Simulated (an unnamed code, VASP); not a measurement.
**Cross-check of SiP2O7 (P2_1/c) between VASP and the unnamed code**

One calculation is typed for both programs; each brings its own data sets. How far apart do they land? Of the first pair: The structure shown is the start of the unnamed-code relaxation below; VASP solves that cell, so the two are compared at the walk's first step.

Main program and level: unnamed code; plane waves, with VASP 6.6.1 beside it; PBEsol.

## Step 1: The structure

It takes space group P2_1/c (No. 14, monoclinic). The conventional cell has a = 4.722 Å, b = 12.023 Å, c = 8.900 Å, α = 90.00°, β = 120.87°, γ = 90.00°. Si has 6 O at 1.74 to 1.78 Å nearest. Nearest to P lie 4 O at 1.50 to 1.59 Å. Nearest to P lie 4 O at 1.50 to 1.58 Å. O has 1 P at 1.51 Å and 1 Si at 1.74 Å nearest. Nearest to O lie 1 P at 1.51 Å and 1 Si at 1.78 Å. O has 1 P at 1.50 Å and 1 Si at 1.75 Å nearest. Farther neighbours and most contacts between anions are not listed.

## Step 2: unnamed code: relaxation, PBEsol

The unnamed code runs on its default PAW (the set named soft_2) files.

The two programs are compared at the cell with which this relaxation starts, whose forces are those of its first step.

The input, input.yaml:

```yaml
crystal:
  lattice:
    - [4.721885, 0.0, 0.0]
    - [0.0, 12.022932, 0.0]
    - [-4.5659854, 0.0, 7.6396188]
  atoms:
    - { symbol: Si, position: [0.3752065, 0.35080595, 0.1535614] }
    - { symbol: Si, position: [0.6247935, 0.85080595, 0.3464386] }
    - { symbol: Si, position: [0.6247935, 0.64919405, 0.8464386] }
    - { symbol: Si, position: [0.3752065, 0.14919405, 0.6535614] }
    - { symbol: P, position: [0.77464996, 0.19779933, 0.05246422] }
    - { symbol: P, position: [0.22535004, 0.69779933, 0.44753578] }
    - { symbol: P, position: [0.22535004, 0.80220067, 0.94753578] }
    - { symbol: P, position: [0.77464996, 0.30220067, 0.55246422] }
    - { symbol: P, position: [0.10201933, 0.0182529, 0.30333733] }
    - { symbol: P, position: [0.89798067, 0.5182529, 0.19666267] }
    - { symbol: P, position: [0.89798067, 0.9817471, 0.69666267] }
    - { symbol: P, position: [0.10201933, 0.4817471, 0.80333733] }
    - { symbol: O, position: [0.68014935, 0.2642388, 0.16353364] }
    - { symbol: O, position: [0.31985065, 0.7642388, 0.33646636] }
    - { symbol: O, position: [0.31985065, 0.7357612, 0.83646636] }
    - { symbol: O, position: [0.68014935, 0.2357612, 0.66353364] }
    - { symbol: O, position: [0.09310596, 0.23767739, 0.06952687] }
    - { symbol: O, position: [0.90689404, 0.73767739, 0.43047313] }
    - { symbol: O, position: [0.90689404, 0.76232261, 0.93047313] }
    - { symbol: O, position: [0.09310596, 0.26232261, 0.56952687] }
    - { symbol: O, position: [0.49254456, 0.18786554, 0.8673681] }
    - { symbol: O, position: [0.50745544, 0.68786554, 0.6326319] }
    - { symbol: O, position: [0.50745544, 0.81213446, 0.1326319] }
    - { symbol: O, position: [0.49254456, 0.31213446, 0.3673681] }
    - { symbol: O, position: [0.83477665, 0.42592997, 0.62607135] }
    - { symbol: O, position: [0.16522335, 0.92592997, 0.87392865] }
    - { symbol: O, position: [0.16522335, 0.57407003, 0.37392865] }
    - { symbol: O, position: [0.83477665, 0.07407003, 0.12607135] }
    - { symbol: O, position: [0.34139626, 0.53615826, 0.76081005] }
    - { symbol: O, position: [0.65860374, 0.03615826, 0.73918995] }
    - { symbol: O, position: [0.65860374, 0.46384174, 0.23918995] }
    - { symbol: O, position: [0.34139626, 0.96384174, 0.26081005] }
    - { symbol: O, position: [0.93221034, 0.564185, 0.8563493] }
    - { symbol: O, position: [0.06778966, 0.064185, 0.6436507] }
    - { symbol: O, position: [0.06778966, 0.435815, 0.1436507] }
    - { symbol: O, position: [0.93221034, 0.935815, 0.3563493] }
    - { symbol: O, position: [0.26227807, 0.39007293, 0.93738628] }
    - { symbol: O, position: [0.73772193, 0.89007293, 0.56261372] }
    - { symbol: O, position: [0.73772193, 0.60992707, 0.06261372] }
    - { symbol: O, position: [0.26227807, 0.10992707, 0.43738628] }
basis:
  ecutwfc: 420
  xc_grid: 2
hamiltonian:
  xc: pbesol
kpoints:
  mp_grid: { grid: [7, 3, 4] }
scf:
  occupations: { method: fermi_dirac, width: 0.01 }
  max_iter: 150
output:
  forces: true
  stress: true
relax:
  f_tol: 0.01
  max_steps: 60
  cell: {}
checkpoint:
  write: "../pbesol.run"
  compress: false
  write_wavefunctions: false
  write_every: 100000
```

Command:

```bash
$ dft run input.yaml --threads 4 --pin off --max-ram 6594MiB --backend cpu --events-out ev --progress --plain --runs-dir out
```

Numbers of over 12 decimals in the logs are rounded to 6 here.

What it wrote:

```text
Engine: dft, x86_64-unknown-linux-gnu
Pseudopotentials: kind: paw
Pseudopotential: Si, paw, valence charge 4, recommended cutoff 420 eV (normal), Si.paw
Pseudopotential: P, paw, valence charge 5, recommended cutoff 420 eV (normal), P.paw
Pseudopotential: O, paw, valence charge 6, recommended cutoff 420 eV (normal), O.paw
Functional definition: PBEsol
  exchange = pbesol_x
  correlation = pbesol_c
Crystal: 40 atoms, lattice volume = 433.708 Å³
Basis set: ecut = 420 eV, 8465 PW (Γ), exchange–correlation on 64×162×120 points (8 copies of the dense FFT grid, shifted against one another)
Bands: 152, of which v1, the nominal top of the filled ones, is band 112 counted from 1 (111 counted from 0)
Symmetry: 4 space group operations
Space group: P21/c (ITA 14), of the structure as read, at distance tolerance 7.6e-5 Å
k-points: 30 of 84
Non-local potential: Si, projectors of the file, l = 0: 2, l = 1: 2, l = 2: 2
Non-local potential: P, projectors of the file, l = 0: 2, l = 1: 2, l = 2: 2
Non-local potential: O, projectors of the file, l = 0: 2, l = 1: 2, l = 2: 1
PAW form: soft (Blöchl's): semilocal exchange-correlation on the pseudo side does not see the compensation charge
PAW frozen core: Si, regenerated for the run's functional, and the local potential with it (the file was generated under x = pbe(κ = 0.804, μ = 0.219515), c = pbe(β = 0.066725))
PAW frozen core: P, regenerated for the run's functional, and the local potential with it (the file was generated under x = pbe(κ = 0.804, μ = 0.219515), c = pbe(β = 0.066725))
PAW frozen core: O, regenerated for the run's functional, and the local potential with it (the file was generated under x = pbe(κ = 0.804, μ = 0.219515), c = pbe(β = 0.066725))
PAW one-centre angular grid: Si, 110 points (default); XC on 64 Gauss nodes
PAW one-centre angular grid: P, 110 points (default); XC on 64 Gauss nodes
PAW one-centre angular grid: O, 110 points (default); XC on 64 Gauss nodes
Initial density: superposition of atomic densities (neutral atoms: chi_scale 0, normalization atom), corrected by the library's trained network
Initial wavefunctions: pseudopotential atomic-orbital guess
Functional: x = pbesol(κ = 0.804, μ = 0.123457), c = pbesol(β = 0.046)
SCF iter   1: F=—  HF=-24134.322831 eV  |F-HF|=—  |Δ(HF+E_count)|=         —  Δρ=1.23e-2  dr2=4.65e-1  ethr=1.77e-3  ⟨swp⟩=7.8  Hψ=24661  notcnv=0  defer=538
preconditioner: auto → Resta (q_TF=auto, 2.444 Å⁻¹)  ε∞=3.3  [insulator: Δε(μ)=6.163 eV  Ē_g=17.532 eV  σ=0.010 eV  W_gap=1.00  n_scr=102 (ndim 8)  ℏωp=26.7 eV  f_vac=0.127  D(μ)=0.00/eV (n_scr^D=0)  ε∞_Penn≈3.3]
SCF iter   2: F=—  HF=-24134.188151 eV  |F-HF|=—  |Δ(HF+E_count)|=   1.35e-1  Δρ=1.84e-3  dr2=6.57e-3  ethr=2.08e-4  ⟨swp⟩=3.0  Hψ=7862  notcnv=0  defer=1043
SCF iter   3: F=—  HF=-24134.189727 eV  |F-HF|=—  |Δ(HF+E_count)|=   1.58e-3  Δρ=9.20e-4  dr2=2.02e-3  ethr=2.93e-6  ⟨swp⟩=3.1  Hψ=8510  notcnv=0  defer=1043
SCF iter   4: F=—  HF=-24134.190586 eV  |F-HF|=—  |Δ(HF+E_count)|=   8.59e-4  Δρ=3.07e-4  dr2=2.53e-4  ethr=9.03e-7  ⟨swp⟩=2.3  Hψ=6123  notcnv=0  defer=1043
SCF iter   5: F=—  HF=-24134.190568 eV  |F-HF|=—  |Δ(HF+E_count)|=   1.85e-5  Δρ=7.35e-5  dr2=1.62e-5  ethr=1.13e-7  ⟨swp⟩=2.0  Hψ=6901  notcnv=0  defer=1043
SCF iter   6: F=—  HF=-24134.191051 eV  |F-HF|=—  |Δ(HF+E_count)|=   4.83e-4  Δρ=2.12e-5  dr2=1.74e-6  ethr=7.25e-9  ⟨swp⟩=2.3  Hψ=7168  notcnv=0  defer=1043
SCF iter   7: F=—  HF=-24134.191052 eV  |F-HF|=—  |Δ(HF+E_count)|=   1.21e-6  Δρ=1.09e-5  dr2=3.90e-7  ethr=7.76e-10  ⟨swp⟩=2.0  Hψ=6771  notcnv=0  defer=1043
SCF iter   8: F=-24134.191052 eV  HF=-24134.191052 eV  |F-HF|=3.42e-8  |Δ(HF+E_count)|=   2.76e-8  Δρ=3.19e-6  dr2=4.18e-8  ethr=4.46e-11  ⟨swp⟩=5.9  Hψ=16182  notcnv=0
SCF 1 converged in 8 iterations: F = -24134.191052 eV  dr2 = 4.18e-8
  greatest PAW one-centre occupation: 0.865 electrons in one spin orbital (limit 2), on the O atom at site 31 (counted from 0), in its partial waves of l = 0
relax step   1: F+E_penalty+E_count = -24134.19105217 eV  Δ(F+E_penalty+E_count) = +0.000e0 eV  max|allowed force component| = 5.588e-1 eV/Å  Δτ_max = 0.0000 Å  P = +4.631 GPa  Ω = 433.708 Å³  (8 SCF iters, dr2 threshold 1.00e-7 eV, accepted)
Crystal: 40 atoms, lattice volume = 437.543 Å³
Basis set: ecut = 420 eV, 8517 PW (Γ), exchange–correlation on 64×162×120 points (8 copies of the dense FFT grid, shifted against one another)
Initial density: handed on by an earlier stage of this run
Initial wavefunctions: those handed on with the density
iter 1 solved again at ethr=9.49e-6 eV; its pass at ethr=3.10e-3 eV (dr2=2.13e-2 eV) is discarded
SCF iter   1: F=—  HF=-24134.276842 eV  |F-HF|=—  |Δ(HF+E_count)|=         —  Δρ=2.47e-3  dr2=1.98e-2  ethr=9.49e-6  ⟨swp⟩=9.3  Hψ=21646  notcnv=0  defer=3
[...]
iter 1 solved again at ethr=8.66e-8 eV; its pass at ethr=3.10e-3 eV (dr2=1.94e-4 eV) is discarded
SCF iter   1: F=—  HF=-24134.336157 eV  |F-HF|=—  |Δ(HF+E_count)|=         —  Δρ=5.91e-5  dr2=5.23e-7  ethr=8.66e-8  ⟨swp⟩=8.6  Hψ=43964  notcnv=0
[...]
SCF converged after 5 iterations
Free energy (F): -24134.336946 eV
Harris-Foulkes:  -24134.336946 eV  (|F-HF|=1.89e-10)
Internal energy: -24134.336946 eV  (E = F + TS)
E sigma→0 (E₀):  -24134.336946 eV
Fermi energy:    7.159218 eV
--- Per-component energies (eV) ---
  E_band       = -798.232702
  E_kinetic    = 5802.852573
  E_local      = -13535.856627  (includes V_loc(G=0)·N_el)
  E_nonlocal   = 1687.281094
  E_hartree    = 4835.672579
  E_xc         = -2770.168197
  E_vxc        = -3322.467659  (∫ρ·V_xc dr)
  E_paw        = -10719.173796  (= ΣΔE_a)
  E_vpaw       = -1101.458232  (= ΣTr[D̂ρ^β])
  E_aug_tail   = 0.070485  (compensation charges beyond the density's cutoff)
  E_ewald      = -9436.498129
  E_core_change = 1.483073  (= ΣΔE_core)
  E_smearing   = -0.000000  (= −TS)
  E_closure    = -0.000000  (closes the sum)
  Σ components = -24134.336946   (vs F -24134.336946, Δ=0.00e0)
--- Forces (eV/Å), atoms counted from 1 ---
  atom   1  Si     0.00036944    -0.00127232     0.00166652
  atom   2  Si    -0.00036944    -0.00127232    -0.00166652
  atom   3  Si    -0.00036944     0.00127232    -0.00166652
  atom   4  Si     0.00036944     0.00127232     0.00166652
  atom   5  P     -0.00094678     0.00248852    -0.00096624
  atom   6  P      0.00094678     0.00248852     0.00096624
  atom   7  P      0.00094678    -0.00248852     0.00096624
  atom   8  P     -0.00094678    -0.00248852    -0.00096624
  atom   9  P     -0.00270466     0.00031052     0.00235834
  atom  10  P      0.00270466     0.00031052    -0.00235834
  atom  11  P      0.00270466    -0.00031052    -0.00235834
  atom  12  P     -0.00270466    -0.00031052     0.00235834
  atom  13  O      0.00097023     0.00090585    -0.00073121
  atom  14  O     -0.00097023     0.00090585     0.00073121
  atom  15  O     -0.00097023    -0.00090585     0.00073121
  atom  16  O      0.00097023    -0.00090585    -0.00073121
  atom  17  O      0.00099971     0.00047836    -0.00081412
  atom  18  O     -0.00099971     0.00047836     0.00081412
  atom  19  O     -0.00099971    -0.00047836     0.00081412
  atom  20  O      0.00099971    -0.00047836    -0.00081412
  atom  21  O     -0.00046317    -0.00127586     0.00072767
  atom  22  O      0.00046317    -0.00127586    -0.00072767
  atom  23  O      0.00046317     0.00127586    -0.00072767
  atom  24  O     -0.00046317     0.00127586     0.00072767
[...]
atom  33  O     -0.00010285    -0.00002654    -0.00127361
  atom  34  O      0.00010285    -0.00002654     0.00127361
  atom  35  O      0.00010285     0.00002654     0.00127361
  atom  36  O     -0.00010285     0.00002654    -0.00127361
  atom  37  O     -0.00017668     0.00128692    -0.00182732
  atom  38  O      0.00017668     0.00128692     0.00182732
  atom  39  O      0.00017668    -0.00128692     0.00182732
  atom  40  O     -0.00017668    -0.00128692    -0.00182732
  max |Σ_I F_I| component: 4.34e-19 eV/Å
--- Stress (GPa, compression-positive) ---
        0.025627       0.000000      -0.002100
        0.000000       0.024693       0.000000
       -0.002094       0.000000       0.015033
  P = ⅓ Tr σ = 0.0218 GPa (0.218 kbar)
--- Relaxed structure (7 steps of the walk, 7 accepted, 2 SCFs on fresh bases) ---
  F+E_penalty+E_count = -24134.33694556 eV   max|allowed force component| = 2.705e-3 eV/Å   (the final SCF, on the basis selected at the relaxed cell)
  cell:  # Å, volume = 440.2970 Å³
    - [4.746780, 0, -0.000282181]
    - [-2.39306258969831e-19, 12.080647, 2.0195458878136613e-17]
    - [-4.590515, 1.2923492888808174e-17, 7.678420]
  atoms:
    - { symbol: Si, position: [0.376494, 0.350975, 0.153650] }
    - { symbol: Si, position: [0.623506, 0.850975, 0.346350] }
    - { symbol: Si, position: [0.623506, 0.649025, 0.846350] }
    - { symbol: Si, position: [0.376494, 0.149025, 0.653650] }
    - { symbol: P, position: [0.776310, 0.198087, 0.052688] }
    - { symbol: P, position: [0.223690, 0.698087, 0.447312] }
    - { symbol: P, position: [0.223690, 0.801913, 0.947312] }
    - { symbol: P, position: [0.776310, 0.301913, 0.552688] }
    - { symbol: P, position: [0.102980, 0.018317, 0.304067] }
    - { symbol: P, position: [0.897020, 0.518317, 0.195933] }
    - { symbol: P, position: [0.897020, 0.981683, 0.695933] }
    - { symbol: P, position: [0.102980, 0.481683, 0.804067] }
    - { symbol: O, position: [0.681879, 0.264279, 0.164745] }
    - { symbol: O, position: [0.318121, 0.764279, 0.335255] }
    - { symbol: O, position: [0.318121, 0.735721, 0.835255] }
    - { symbol: O, position: [0.681879, 0.235721, 0.664745] }
    - { symbol: O, position: [0.095748, 0.237839, 0.069690] }
    - { symbol: O, position: [0.904252, 0.737839, 0.430310] }
    - { symbol: O, position: [0.904252, 0.762161, 0.930310] }
    - { symbol: O, position: [0.095748, 0.262161, 0.569690] }
    - { symbol: O, position: [0.491920, 0.187890, 0.867132] }
    - { symbol: O, position: [0.508080, 0.687890, 0.632868] }
    - { symbol: O, position: [0.508080, 0.812110, 0.132868] }
    - { symbol: O, position: [0.491920, 0.312110, 0.367132] }
    - { symbol: O, position: [0.835130, 0.426398, 0.625288] }
    - { symbol: O, position: [0.164870, 0.926398, 0.874712] }
    - { symbol: O, position: [0.164870, 0.573602, 0.374712] }
    - { symbol: O, position: [0.835130, 0.073602, 0.125288] }
    - { symbol: O, position: [0.342179, 0.536247, 0.760719] }
    - { symbol: O, position: [0.657821, 0.036247, 0.739281] }
    - { symbol: O, position: [0.657821, 0.463753, 0.239281] }
    - { symbol: O, position: [0.342179, 0.963753, 0.260719] }
    - { symbol: O, position: [0.932249, 0.564256, 0.857345] }
    - { symbol: O, position: [0.067751, 0.064256, 0.642655] }
    - { symbol: O, position: [0.067751, 0.435744, 0.142655] }
    - { symbol: O, position: [0.932249, 0.935744, 0.357345] }
    - { symbol: O, position: [0.264006, 0.389226, 0.937595] }
    - { symbol: O, position: [0.735994, 0.889226, 0.562405] }
    - { symbol: O, position: [0.735994, 0.610774, 0.062405] }
    - { symbol: O, position: [0.264006, 0.110774, 0.437595] }
```

The job ended after 3.6 min (4 threads of Intel Xeon Platinum 8488C (Sapphire Rapids), shared host; peak memory 2.7 GiB).

## Step 3: VASP: single point, PBEsol, start cell, pair 1

The same cell, functional, mesh and smearing now go to VASP, with its own data sets.

Lines of VASP's logs that name or quote its potential files are left out.

The input, INCAR:

```
SYSTEM = SiP2O7
PREC = Accurate
ENCUT = 520
EDIFF = 1E-06
NELM = 120
ISMEAR = -1
SIGMA = 0.01
LREAL = Auto
ALGO = Normal
GGA = PS
NBANDS = 140
LORBIT = 11
LWAVE = .FALSE.
LCHARG = .FALSE.
ISIF = 2
LASPH = .TRUE.
GGA_COMPAT = .FALSE.
EFERMI = MIDGAP
KPAR = 4
```

The input, POSCAR:

```
SiP2O7
1.0
    4.7218850000      0.0000000000      0.0000000000
    0.0000000000     12.0229320000      0.0000000000
   -4.5659850000      0.0000000000      7.6396190000
Si P O
4 8 28
Direct
    0.3752065213      0.3508059432      0.1535614538
    0.6247934362      0.8508059432      0.3464386117
    0.6247934362      0.6491940568      0.8464386117
    0.3752065213      0.1491940568      0.6535614538
    0.7746499649      0.1977993388      0.0524642656
    0.2253499925      0.6977993388      0.4475357999
    0.2253499925      0.8022006612      0.9475357999
    0.7746499649      0.3022006612      0.5524642656
    0.1020193038      0.0182528688      0.3033373785
    0.8979806537      0.5182528688      0.1966626870
    0.8979806537      0.9817471312      0.6966626870
    0.1020193038      0.4817471312      0.8033373785
    0.6801493630      0.2642387897      0.1635336789
    0.3198505945      0.7642387897      0.3364663867
    0.3198505945      0.7357612103      0.8364663866
    0.6801493630      0.2357612103      0.6635336789
    0.0931059348      0.2376773819      0.0695268966
    0.9068940227      0.7376773819      0.4304731689
    0.9068940227      0.7623226181      0.9304731689
    0.0931059348      0.2623226181      0.5695268966
    0.4925445228      0.1878655722      0.8673681240
    0.5074554347      0.6878655722      0.6326319415
    0.5074554347      0.8121344278      0.1326319415
    0.4925445228      0.3121344278      0.3673681240
    0.8347766293      0.4259299645      0.6260713722
    0.1652233281      0.9259299645      0.8739286933
    0.1652233281      0.5740700355      0.3739286933
    0.8347766293      0.0740700355      0.1260713722
    0.3413962279      0.5361582349      0.7608100941
    0.6586037296      0.0361582349      0.7391899714
    0.6586037296      0.4638417651      0.2391899714
    0.3413962279      0.9638417651      0.2608100941
    0.9322103098      0.5641850091      0.8563493154
    0.0677896477      0.0641850091      0.6436507501
    0.0677896477      0.4358149909      0.1436507502
    0.9322103098      0.9358149909      0.3563493154
    0.2622780568      0.3900729040      0.9373863082
    0.7377219007      0.8900729040      0.5626137573
    0.7377219007      0.6099270960      0.0626137573
    0.2622780568      0.1099270960      0.4373863082
```

The input, KPOINTS:

```
Automatic mesh
0
Gamma
7 3 4
0 0 0
```

PAW data sets: Si, P and O (PBE family, release 64).

Command:

```bash
$ mpirun -np 4 vasp_std
```

What it wrote:

```text
[banner, memory and clock lines left out]
running    4 mpi-ranks, on    1 nodes
[...]
|                                                                             |
|               ----> ADVICE to this user running VASP <----                  |
|                                                                             |
|     You enforced a specific xc type in the INCAR file but a different       |
|     [... a line on the potential file left out ...]
|     I HOPE YOU KNOW WHAT YOU ARE DOING!                                     |
|                                                                             |

 LDA part: xc-table for (Slater+PW92), standard interpolation
 POSCAR, INCAR and KPOINTS ok, starting setup
[...]
entering main loop
       N       E                     dE             d eps       ncg     rms          rms(c)
DAV:   1     0.147160033421E+04    0.14716E+04   -0.12384E+05  8520   0.153E+03
DAV:   2    -0.240941628805E+03   -0.17125E+04   -0.16678E+04 10012   0.355E+02
DAV:   3    -0.343695487731E+03   -0.10275E+03   -0.10207E+03  9960   0.918E+01
DAV:   4    -0.345463026313E+03   -0.17675E+01   -0.17593E+01 10304   0.125E+01
[...]
DAV:  14    -0.310464752846E+03   -0.31049E-04   -0.37505E-05 10176   0.190E-02    0.137E-02
DAV:  15    -0.310464760268E+03   -0.74229E-05   -0.73508E-06  9048   0.910E-03    0.323E-03
DAV:  16    -0.310464761070E+03   -0.80110E-06   -0.10180E-06  6776   0.328E-03
   1 F= -.31046476E+03 E0= -.31046476E+03  d E =0.000000E+00
```

OUTCAR, selected parts (step 3):

```text
  Total       12.4939204     10.7292430     11.5780467      0.0000000      0.0000000     -0.3958427
  in kB       46.1542630     39.6353016     42.7708993      0.0000000      0.0000000     -1.4622975
  external PRESSURE =      42.8534880 kB  Pullay stress =       0.0000000 kB

 POSITION                                       TOTAL-FORCE (eV/Angst)
 -----------------------------------------------------------------------------------
      1.07052      4.21772      1.17315         0.010765      0.023219     -0.051456
      1.36837     10.22918      2.64666        -0.010765      0.023219      0.051456
     -0.91462      7.80522      6.46647        -0.010765     -0.023219      0.051456
     -1.21247      1.79375      4.99296         0.010765     -0.023219     -0.051456
      3.41826      2.37813      0.40081         0.068701     -0.036947      0.062887
     -0.97936      8.38959      3.41900        -0.068701     -0.036947     -0.062887
     -3.26236      9.64480      7.23881        -0.068701      0.036947     -0.062887
      1.13526      3.63334      4.22062         0.068701      0.036947      0.062887
     -0.90331      0.21945      2.31738         0.029969      0.048098      0.019191
      3.34220      6.23092      1.50243        -0.029969      0.048098     -0.019191
      1.05921     11.80348      5.32224        -0.029969     -0.048098     -0.019191
     -3.18630      5.79201      6.13719         0.029969     -0.048098      0.019191
      2.46489      3.17693      1.24934        -0.295296      0.222525      0.329164
     -0.02600      9.18839      2.57048         0.295296      0.222525     -0.329164
[...]
-----------------------------------------------------------------------------------
    total drift:                                0.004296      0.000140     -0.004334

  FREE ENERGIE OF THE ION-ELECTRON SYSTEM (eV)
  ---------------------------------------------------
  free  energy   TOTEN  =      -310.4647610696 eV

  energy  without entropy=     -310.4647610696  energy(sigma->0) =     -310.46476107

[... 3 further parts left out ...]
[key lines of the parts left out:]
E-fermi :   5.4900
```

The run ends at a pressure of 4.29 GPa, with forces up to 0.53 eV/Å.

(Part 1 of 2 ends here.)

[Lines on the potential files, build, host, timing and source positions are cut from VASP's logs without a mark.]

[Logs are printed without paths, hosts, clocks, repeated set-up lines and the standing remarks that a program may print on its own settings, such as how far it seeks lower states.]

[Hosts, paths, dates, database ids (printed as entryN), source tags and the programs' standing remarks are cut or masked in the printed files.]

[VASP runs that did not converge can be left out without a line of their own.]
